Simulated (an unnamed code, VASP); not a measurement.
# Cross-check of Zn3P2S8 (P-4n2) between VASP and the unnamed code, part 3 of 3

Aim: how closely do two programs agree when they are given the same cell, functional and k mesh? Of the first pair: The structure shown is the start of the unnamed-code relaxation below; VASP solves that cell, so the two are compared at the walk's first step.

VASP 6.6.1 and the unnamed code.

So far. Step 3 (VASP: single point, r2SCAN, start cell, pair 1): The run ends at a pressure of -2.19 GPa, with forces up to 0.30 eV/Å.

**6. VASP: single point, r2SCAN, relaxed cell, pair 2**

Level of this step: r2SCAN; plane waves and PAW (Zn, P, S) (VASP).

The same cell, functional, mesh and smearing now go to VASP, with its own data sets.

Input file INCAR:

```
SYSTEM = Zn3P2S8
PREC = Accurate
ENCUT = 550
EDIFF = 1E-06
NELM = 120
ISMEAR = -1
SIGMA = 0.01
LREAL = .FALSE.
ALGO = Normal
METAGGA = R2SCAN
LASPH = .TRUE.
NBANDS = 112
LORBIT = 11
LWAVE = .FALSE.
LCHARG = .FALSE.
ISIF = 2
GGA_COMPAT = .FALSE.
EFERMI = MIDGAP
LMIXTAU = .TRUE.
KPAR = 4
```

Input file POSCAR:

```
Zn3P2S8
1.0
    7.8344764647      0.0000000000      0.0000000000
    0.0000000000      7.8344764647      0.0000000000
    0.0000000000      0.0000000000      9.0979214489
Zn P S
6 4 16
Direct
    0.5000000000      0.0000000000      0.4839749021
    0.0000000000      0.5000000000      0.5160250979
    0.5000000000      0.0000000000      0.0160250979
    0.0000000000      0.5000000000      0.9839749021
    0.5000000000      0.5000000000      0.0000000000
    0.0000000000      0.0000000000      0.5000000000
    0.7424039476      0.2424039476      0.2500000000
    0.2424039476      0.2575960524      0.7500000000
    0.7575960524      0.7424039476      0.7500000000
    0.2575960524      0.7575960524      0.2500000000
    0.2484166058      0.5234339095      0.1378125610
    0.5234339095      0.7515833942      0.8621874390
    0.9765660905      0.2515833942      0.3621874390
    0.0234339095      0.7484166058      0.3621874390
    0.7484166058      0.9765660905      0.6378125610
    0.2515833942      0.0234339095      0.6378125610
    0.7632090859      0.0313598436      0.1250227254
    0.0313598436      0.2367909141      0.8749772746
    0.9686401564      0.7632090859      0.8749772746
    0.2367909141      0.9686401564      0.1250227254
    0.5313598436      0.2632090859      0.3749772746
    0.4686401564      0.7367909141      0.3749772746
    0.7367909141      0.5313598436      0.6250227254
    0.2632090859      0.4686401564      0.6250227254
    0.7515833942      0.4765660905      0.1378125610
    0.4765660905      0.2484166058      0.8621874390
```

Input file KPOINTS:

```
Automatic mesh
0
Gamma
4 4 3
0 0 0
```

The projector-augmented-wave data sets are Zn, P and S (PBE family, release 64).

Started as:

```console
mpirun -np 4 vasp_std
```

Log:

```text
[banner, memory and clock lines left out]
running    4 mpi-ranks, on    1 nodes
[...]
[... a notice as in an earlier step ...]

 [... a notice as in an earlier step ...]

 LDA part: xc-table for (None), standard interpolation
 POSCAR, INCAR and KPOINTS ok, starting setup
[...]
entering main loop
       N       E                     dE             d eps       ncg     rms          rms(c)
DAV:   1     0.161725456916E+04    0.16173E+04   -0.84146E+04  2688   0.181E+03
DAV:   2     0.357701267877E+02   -0.15815E+04   -0.15226E+04  2840   0.426E+02
DAV:   3    -0.250962438765E+03   -0.28673E+03   -0.27642E+03  2984   0.177E+02
DAV:   4    -0.269551058225E+03   -0.18589E+02   -0.18353E+02  3096   0.465E+01
[...]
DAV:  22    -0.232814414216E+03   -0.79705E-05   -0.33082E-06  2464   0.951E-03    0.756E-03
DAV:  23    -0.232814418702E+03   -0.44855E-05   -0.14934E-06  1728   0.675E-03    0.425E-03
DAV:  24    -0.232814418487E+03    0.21464E-06   -0.33211E-07  1632   0.326E-03
   1 F= -.23281442E+03 E0= -.23281442E+03  d E =0.000000E+00
```

From OUTCAR (step 6):

```text
  Total       -1.4002755     -1.4002755     -1.0150301      0.0000000      0.0000000     -0.0000000
  in kB       -4.0175558     -4.0175558     -2.9122413      0.0000000      0.0000000     -0.0000000
  external PRESSURE =      -3.6491176 kB  Pullay stress =       0.0000000 kB

 POSITION                                       TOTAL-FORCE (eV/Angst)
 -----------------------------------------------------------------------------------
      3.91724      0.00000      4.40317        -0.000000     -0.000000      0.015731
      0.00000      3.91724      4.69476        -0.000000     -0.000000     -0.015731
      3.91724      0.00000      0.14580        -0.000000     -0.000000     -0.015731
      0.00000      3.91724      8.95213        -0.000000     -0.000000      0.015731
      3.91724      3.91724      0.00000        -0.000000     -0.000000      0.000000
      0.00000      0.00000      4.54896        -0.000000     -0.000000      0.000000
      5.81635      1.89911      2.27448        -0.011619     -0.011619      0.000000
      1.89911      2.01813      6.82344        -0.011619      0.011619      0.000000
      5.93537      5.81635      6.82344         0.011619     -0.011619      0.000000
      2.01813      5.93537      2.27448         0.011619      0.011619      0.000000
      1.94621      4.10083      1.25381         0.001488      0.069057      0.041939
      4.10083      5.88826      7.84411         0.069057     -0.001488     -0.041939
      7.65088      1.97102      3.29515        -0.069057     -0.001488     -0.041939
      0.18359      5.86345      3.29515         0.069057      0.001488     -0.041939
[...]
-----------------------------------------------------------------------------------
    total drift:                               -0.000000     -0.000000      0.000000

  FREE ENERGIE OF THE ION-ELECTRON SYSTEM (eV)
  ---------------------------------------------------
  free  energy   TOTEN  =      -232.8144184872 eV

  energy  without entropy=     -232.8144184872  energy(sigma->0) =     -232.81441849

[... 1 part as in an earlier step ...]

[... 2 further parts left out ...]
[key lines of the parts left out:]
E-fermi :   3.6761
```

The run ends at a pressure of -0.36 GPa, with forces up to 0.12 eV/Å.

**7. Differences**

What differs besides the data sets and the points named for the pairs above, as far as they apply: the cutoff is 500 eV in the unnamed code and 550 eV in VASP; the unnamed code's pressure holds a Pulay correction, VASP's none. Total energies have different zeros and are not compared.

Both answers:

```tsv
quantity	unnamed code	VASP	difference
pressure (GPa)	-0.01	-0.36	+0.36
gap on the k mesh (eV)	2.721	2.728	-0.007
```

Forces on 7 of the 26 atoms, those with the largest forces and the largest differences (eV/Å; atoms numbered as in POSCAR):

```tsv
atom	unnamed code x, y, z	VASP x, y, z
S18	0.004, 0.000, -0.006	0.098, 0.009, -0.069
S19	-0.004, 0.000, -0.006	-0.098, -0.009, -0.069
S20	0.000, -0.004, 0.006	0.009, -0.098, 0.069
S21	0.004, 0.000, -0.006	0.098, -0.009, -0.069
S22	-0.004, 0.000, -0.006	-0.098, 0.009, -0.069
S23	0.000, 0.004, 0.006	0.009, 0.098, 0.069
S24	0.000, -0.004, 0.006	-0.009, -0.098, 0.069
```

The forces differ by 46 meV/Å r.m.s., where the r.m.s. force is 0.004 eV/Å in the unnamed code and 0.047 eV/Å in VASP: the atoms lie near their places of rest in the unnamed code, so a percentage would say little (all taken over all components). A gap on the mesh is an upper bound, since the band edges may lie between its points.

**8. Results**

```yaml
r_m_s_force_difference_single_point_r2scan_start_cell_pair_1: 43 meV/Å
r_m_s_force_difference_single_point_r2scan_relaxed_cell_pair_2: 46 meV/Å
```

The r.m.s. force difference is 46 meV/Å (single point, r2SCAN, relaxed cell, pair 2), beyond the 12 meV/Å picked in this series as the mark of a large difference. What causes the difference of the single point, r2SCAN, start cell, pair 1 pair stays open here. What causes the difference of the single point, r2SCAN, relaxed cell, pair 2 pair stays open here. Such differences can come from data sets, numerical settings and the points named under the comparisons, not from the functional's error against experiment.

[Lines on the potential files, build, host, timing and source positions are cut from VASP's logs without a mark.]

[Logs are printed without paths, hosts, clocks, repeated set-up lines and the standing remarks that a program may print on its own settings, such as how far it seeks lower states.]

[Hosts, paths, dates, database ids (printed as entryN), source tags and the programs' standing remarks are cut or masked in the printed files.]

[VASP runs that did not converge can be left out without a line of their own.]
